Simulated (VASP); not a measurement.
# SrCuSi (P6_3/mmc) in VASP: single point with PBEsol

Aim: the single point of SrCuSi with PBEsol.

Everything below comes from runs of VASP 6.6.1. Logs are shortened: lines on timing, memory, paths and dates and some standing lists are left out, and cuts for length are marked.

### 1 The cell of the first run

Symmetry: P6_3/mmc, No. 194, hexagonal system. Conventional cell: a = 4.089 Å, b = 4.089 Å, c = 9.365 Å, α = 90.00°, β = 90.00°, γ = 120.00°. Sr (site symmetry -3m) has 6 Si at 3.32 Å and 6 Cu at 3.32 Å and 6 Sr at 4.09 Å within 4.4 Å. Si (site symmetry -6m2) has 3 Cu at 2.36 Å within 3.1 Å. Cu (site symmetry -6m2) has 3 Si at 2.36 Å within 3.1 Å.

### 2 Single point, PBEsol

INCAR reads:

```
ALGO = Normal
EDIFF = 1E-6
ENCUT = 600
GGA = PS
GGA_COMPAT = False
ISIF = 2
ISMEAR = -1
LASPH = True
LCHARG = False
LREAL = False
LWAVE = False
NBANDS = 34
NELM = 120
PREC = Accurate
SIGMA = 0.05
```

KPOINTS reads:

```
k-points
0
Gamma
  6 6 3
```

POSCAR reads:

```
SrCuSi
1.0
    4.0888435900      0.0000000000      0.0000000000
   -2.0444218000      3.5410424300      0.0000000000
    0.0000000000      0.0000000000      9.3650195400
Sr Si Cu
2 2 2
Direct
    0.0000000000      0.0000000000      0.5000000000
    0.0000000000      0.0000000000      0.0000000000
    0.6666666667      0.3333333333      0.7500000000
    0.3333333333      0.6666666667      0.2500000000
    0.6666666667      0.3333333333      0.2500000000
    0.3333333333      0.6666666667      0.7500000000
```

Potentials or basis: VASP PAW PBE potentials, release 64 (Sr_sv, Si, Cu).

On the command line:

```bash
$ cat potpaw_PBE.64/Sr_sv/POTCAR potpaw_PBE.64/Si/POTCAR potpaw_PBE.64/Cu/POTCAR > POTCAR
$ mpirun -np 1 vasp_std > vasp.out
```

OUTCAR:

```text
EDIFF = 1E-6
   ENCUT = 600
   GGA = PS
   ISIF = 2
   ISMEAR = -1
   LASPH = True
   LREAL = False
   NELM = 120
   PREC = Accurate

 ion  position               nearest neighbor table
   1  0.000  0.000  0.500-   3 3.32   5 3.32   4 3.32   6 3.32   5 3.32   6 3.32   3 3.32   4 3.32
                             3 3.32   5 3.32   4 3.32   6 3.32   2 4.68   2 4.68
   2  0.000  0.000  0.000-   3 3.32   5 3.32   4 3.32   6 3.32   5 3.32   6 3.32   3 3.32   4 3.32
                             3 3.32   5 3.32   4 3.32   6 3.32   1 4.68   1 4.68
   3  0.667  0.333  0.750-   6 2.36   6 2.36   6 2.36   1 3.32   2 3.32   1 3.32   2 3.32   1 3.32
                             2 3.32
   4  0.333  0.667  0.250-   5 2.36   5 2.36   5 2.36   2 3.32   1 3.32   1 3.32   2 3.32   2 3.32
                             1 3.32
   5  0.667  0.333  0.250-   4 2.36   4 2.36   4 2.36   1 3.32   2 3.32   1 3.32   2 3.32   1 3.32
                             2 3.32
   6  0.333  0.667  0.750-   3 2.36   3 2.36   3 2.36   2 3.32   1 3.32   1 3.32   2 3.32   2 3.32
                             1 3.32

  LATTYP: Found a hexagonal cell.
 ALAT       =     4.0888435900
 C/A-ratio  =     2.2903834138

  Lattice vectors:

 A1 = (   4.0888435900,   0.0000000000,   0.0000000000)
 A2 = (  -2.0444218000,   3.5410424300,   0.0000000000)
 A3 = (   0.0000000000,   0.0000000000,   9.3650195400)

Analysis of symmetry for initial positions (statically):
=====================================================================
 Subroutine PRICEL returns:
 Original cell was already a primitive cell.

 Routine SETGRP: Setting up the symmetry group for a
 hexagonal supercell.

 Subroutine GETGRP returns: Found 24 space group operations
 (whereof 12 operations were pure point group operations)
 out of a pool of 24 trial point group operations.

The static configuration has the point symmetry D_3d.
 The point group associated with its full space group is D_6h.

Analysis of symmetry for dynamics (positions and initial velocities):
=====================================================================
 Subroutine PRICEL returns:
 Original cell was already a primitive cell.

 Routine SETGRP: Setting up the symmetry group for a
 hexagonal supercell.

 Subroutine GETGRP returns: Found 24 space group operations
 (whereof 12 operations were pure point group operations)
 out of a pool of 24 trial point group operations.

The dynamic configuration has the point symmetry D_3d.
 The point group associated with its full space group is D_6h.

 Subroutine INISYM returns: Found 24 space group operations
 (whereof 12 operations are pure point group operations),
 and found     1 'primitive' translations

----------------------------------------------------------------------------------------

                                     Primitive cell

  volume of cell :     135.5940

  direct lattice vectors                    reciprocal lattice vectors
     4.088843590  0.000000000  0.000000000     0.244567927  0.141201358  0.000000000
    -2.044421800  3.541042430  0.000000000     0.000000000  0.282402716  0.000000000
     0.000000000  0.000000000  9.365019540     0.000000000  0.000000000  0.106780343

  length of vectors
     4.088843590  4.088843600  9.365019540     0.282402717  0.282402716  0.106780343

  position of ions in fractional coordinates (direct lattice)
     0.000000000  0.000000000  0.500000000
     0.000000000  0.000000000  0.000000000
     0.666666667  0.333333333  0.750000000
     0.333333333  0.666666667  0.250000000
     0.666666667  0.333333333  0.250000000
     0.333333333  0.666666667  0.750000000

  ion indices of the primitive-cell ions
   primitive index   ion index
                 1           1
                 2           2
                 3           3
                 4           4
                 5           5
                 6           6

----------------------------------------------------------------------------------------

 KPOINTS: k-points

Automatic generation of k-mesh.
 Grid dimensions read from file:
 generate k-points for:    6    6    3

 Generating k-lattice:

  Cartesian coordinates                     Fractional coordinates (reciprocal lattice)
     0.040761321  0.023533560  0.000000000     0.166666667  0.000000000  0.000000000
     0.000000000  0.047067119  0.000000000     0.000000000  0.166666667  0.000000000
     0.000000000  0.000000000  0.035593448     0.000000000  0.000000000  0.333333333

  Length of vectors
     0.047067119  0.047067119  0.035593448

  Shift w.r.t. Gamma in fractional coordinates (k-lattice)
     0.000000000  0.000000000  0.000000000

 Subroutine IBZKPT returns following result:
 ===========================================

 Found     14 irreducible k-points:

 Following reciprocal coordinates:
            Coordinates               Weight
  0.000000  0.000000  0.000000      1.000000
  0.166667  0.000000  0.000000      6.000000
  0.333333  0.000000  0.000000      6.000000
  0.500000 -0.000000  0.000000      3.000000
  0.166667  0.166667  0.000000      6.000000
  0.333333  0.166667  0.000000     12.000000
  0.333333  0.333333  0.000000      2.000000
  0.000000  0.000000  0.333333      2.000000
  0.166667  0.000000  0.333333     12.000000
  0.333333  0.000000  0.333333     12.000000
  0.500000 -0.000000  0.333333      6.000000
  0.166667  0.166667  0.333333     12.000000
  0.333333  0.166667  0.333333     24.000000
  0.333333  0.333333  0.333333      4.000000
   k-points           NKPTS =     14   k-points in BZ     NKDIM =     14   number of bands    NBANDS=     34
   number of dos      NEDOS =    301   number of ions     NIONS =      6
   total plane-waves  NPLWV = 103680
   dimension x,y,z NGX =    36 NGY =   36 NGZ =   80
   dimension x,y,z NGXF=    72 NGYF=   72 NGZF=  160
   ions per type =               2   2   2
   NGX,Y,Z   is equivalent  to a cutoff of  14.64, 14.64, 14.20 a.u.
   NGXF,Y,Z  is equivalent  to a cutoff of  29.27, 29.27, 28.40 a.u.
 SYSTEM =  unknown system
   PREC   = accura    normal or accurate (medium, high low for compatibility)
   ISTART =      0    job   : 0-new  1-cont  2-samecut
   ICHARG =      2    charge: 1-file 2-atom 10-const
   ISPIN  =      1    spin polarized calculation?
   LNONCOLLINEAR =      F non collinear calculations
   LSORBIT =      F    spin-orbit coupling
   LASPH  =      T    aspherical Exc in radial PAW
   ENCUT  =  600.0 eV  44.10 Ry    6.64 a.u.   8.17  8.17 18.70*2*pi/ulx,y,z
   NELM   =    120;   NELMIN=  2; NELMDL= -5     # of ELM steps
   EDIFF  = 0.1E-05   stopping-criterion for ELM
   LREAL  =      F    real-space projection
   EDIFFG = 0.1E-04   stopping-criterion for IOM
   NSW    =      0    number of steps for IOM
   IBRION =     -1    ionic relax: 0-MD 1-quasi-New 2-CG
   NFREE  =      0    steps in history (QN), initial steepest desc. (CG)
   ISIF   =      2    stress and relaxation
   ISYM   =      2    0-nonsym 1-usesym 2-fastsym
   POTIM  = 0.5000    time-step for ionic-motion
   TEBEG  =    0.0;   TEEND  =   0.0 temperature during run
   PSTRESS=    0.0 pullay stress
   NELECT =      50.0000    total number of electrons
   NUPDOWN=      -1.0000    fix difference up-down
   EMIN   =  10.00;   EMAX   =-10.00  energy-range for DOS
   EFERMI =   0.00;   METHOD = LEGACY
   ISMEAR =    -1;   SIGMA  =   0.05  broadening in eV -4-tet -1-fermi 0-gaus
   EFERMI_NEDOS =   21; number of points for ismear=-14 and -15
   IALGO  =     38    algorithm
   IMIX   =      4    mixing-type and parameters
     AMIX     =   0.40;   BMIX     =  1.00
     AMIX_MAG =   1.60;   BMIX_MAG =  1.00
  volume/ion in A,a.u.               =      22.60       152.51
  Fermi-wavevector in a.u.,A,eV,Ry     =   1.173955  2.218453 18.751141  1.378170
  Thomas-Fermi vector in A             =   2.310360
   LORBIT       =      0    0 simple, 1 ext, 2 COOP (PROOUT), +10 PAW based schemes
   GGA     = PS    functional components
   LHFCALC =     F    Hartree Fock is set to
   AEXX    =    0.0000 exact exchange contribution
   IVDW    =     0    specifies the selected vdW correction
   LEPSILON=     F    determine dielectric tensor
   LRPA    =     F    only Hartree local field effects (RPA)
 non-spin polarized calculation
  energy-cutoff  :      600.00
  volume of cell :      135.59
 maximum number of plane-waves:      4550
 NGX is ok and might be reduce to    36
   NGX = 17   NGY = 17   NGZ = 37

 number of electron      50.0000022 magnetization

 Free energy of the ion-electron system (eV)
  ---------------------------------------------------
  ext. energy  EPLUGINS =         0.00000000
  ---------------------------------------------------
  free energy    TOTEN  =       -25.80371879 eV

  energy without entropy =      -25.75801899  energy(sigma->0) =      -25.78086889

 E-fermi :   3.9356     XC(G=0):  -9.8303

 val. band max:        3.8991088035   @ k =   0.3333   0.3333   0.0000
 cond. band min:       3.9685054193   @ k =   0.3333   0.3333   0.3333
 fundamental gap:      0.0693966158
 Fermi energy:         3.9356163150

 k-point     1 :       0.0000    0.0000    0.0000
  band No.  band energies     occupation
      1     -30.7470      2.00000
      2     -30.7450      2.00000
      3     -12.8861      2.00000
      4     -12.7832      2.00000
      5     -12.7308      2.00000
      6     -12.7308      2.00000
[... 26 lines left out ...]
     33       7.8655      0.00000
     34       7.8845      0.00000

 k-point     2 :       0.1667    0.0000    0.0000
  band No.  band energies     occupation
      1     -30.7422      2.00000
      2     -30.7403      2.00000
      3     -12.8644      2.00000
      4     -12.8057      2.00000
      5     -12.7958      2.00000
      6     -12.7709      2.00000
[... 26 lines left out ...]
     33       8.6243      0.00000
     34       9.1439      0.00000

 k-point     3 :       0.3333    0.0000    0.0000
  band No.  band energies     occupation
      1     -30.7326      2.00000
      2     -30.7309      2.00000
      3     -12.9497      2.00000
      4     -12.9318      2.00000
      5     -12.8210      2.00000
      6     -12.7787      2.00000
[... 26 lines left out ...]
     33       8.8734      0.00000
     34       8.9772      0.00000

 k-point     4 :       0.5000   -0.0000    0.0000
  band No.  band energies     occupation
      1     -30.7278      2.00000
      2     -30.7262      2.00000
      3     -13.0190      2.00000
      4     -12.9978      2.00000
      5     -12.7992      2.00000
      6     -12.7945      2.00000
[... 26 lines left out ...]
     33       8.8519      0.00000
     34       8.8992      0.00000

 k-point     5 :       0.1667    0.1667    0.0000
  band No.  band energies     occupation
      1     -30.7350      2.00000
      2     -30.7333      2.00000
      3     -12.9005      2.00000
      4     -12.8852      2.00000
      5     -12.8320      2.00000
      6     -12.7852      2.00000
[... 251 lines left out ...]
 k-point    12 :       0.1667    0.1667    0.3333
  band No.  band energies     occupation
      1     -30.7346      2.00000
      2     -30.7337      2.00000
      3     -12.8970      2.00000
      4     -12.8895      2.00000
      5     -12.8119      2.00000
      6     -12.7836      2.00000
[... 26 lines left out ...]
     33       9.1228      0.00000
     34       9.2610      0.00000

 k-point    13 :       0.3333    0.1667    0.3333
  band No.  band energies     occupation
      1     -30.7274      2.00000
      2     -30.7266      2.00000
      3     -12.9775      2.00000
      4     -12.9681      2.00000
      5     -12.8314      2.00000
      6     -12.8272      2.00000
[... 26 lines left out ...]
     33       9.2037      0.00000
     34       9.8362      0.00000

 k-point    14 :       0.3333    0.3333    0.3333
  band No.  band energies     occupation
      1     -30.7250      2.00000
      2     -30.7242      2.00000
      3     -12.9263      2.00000
      4     -12.9263      2.00000
      5     -12.9190      2.00000
      6     -12.9190      2.00000
[... 26 lines left out ...]
     33       9.4155      0.00000
     34       9.4155      0.00000

------------------------ aborting loop because EDIFF is reached ----------------------------------------

  FORCE on cell =-STRESS in cart. coord.  units (eV):
  Direction    XX          YY          ZZ          XY          YZ          ZX
  --------------------------------------------------------------------------------------
  -------------------------------------------------------------------------------------
  Total       -1.1266168     -1.1266168     -1.2887909      0.0000000     -0.0000000      0.0000000
  in kB      -13.3120969    -13.3120970    -15.2283456      0.0000000     -0.0000000      0.0000000
  external PRESSURE =     -13.9508465 kB  Pullay stress =       0.0000000 kB

 VOLUME and BASIS-vectors are now :
 -----------------------------------------------------------------------------
  energy-cutoff  :      600.00
  volume of cell :      135.59
      direct lattice vectors                 reciprocal lattice vectors
     4.088843590  0.000000000  0.000000000     0.244567927  0.141201358  0.000000000
    -2.044421800  3.541042430  0.000000000     0.000000000  0.282402716  0.000000000
     0.000000000  0.000000000  9.365019540     0.000000000  0.000000000  0.106780343

 POSITION                                       TOTAL-FORCE (eV/Angst)
 -----------------------------------------------------------------------------------
      0.00000      0.00000      4.68251        -0.000000      0.000000      0.000000
      0.00000      0.00000      0.00000        -0.000000      0.000000      0.000000
      2.04442      1.18035      7.02376        -0.000000      0.000000      0.000000
     -0.00000      2.36069      2.34125         0.000000      0.000000      0.000000
      2.04442      1.18035      2.34125         0.000000     -0.000000      0.000000
     -0.00000      2.36069      7.02376        -0.000000      0.000000     -0.000000
 -----------------------------------------------------------------------------------
    total drift:                               -0.000000      0.000000     -0.000000

  FREE ENERGIE OF THE ION-ELECTRON SYSTEM (eV)
  ---------------------------------------------------
  free  energy   TOTEN  =       -25.8037187887 eV

  energy  without entropy=      -25.7580189909  energy(sigma->0) =      -25.78086889
```

It took 2.7 min on 1 thread of Intel Xeon Platinum 8259CL at 2.50GHz (Skylake/Cascade Lake), shared host; peak memory 0.34 GiB.

What came out:

```
Free energy            : -25.8037 eV
Pressure               : -1.4 GPa
Band gap on the k mesh : zero (bands 25 and 26 overlap by 2.05 eV)
```

Stress tensor (GPa, compression positive):
```
-1.33  0.00  0.00
 0.00 -1.33  0.00
 0.00  0.00 -1.52
```

Caveat: the PAW data sets were made with another functional, which shifts forces and pressure a little.

The gap in the log of VASP goes by the Fermi energy; the results here count the filled bands.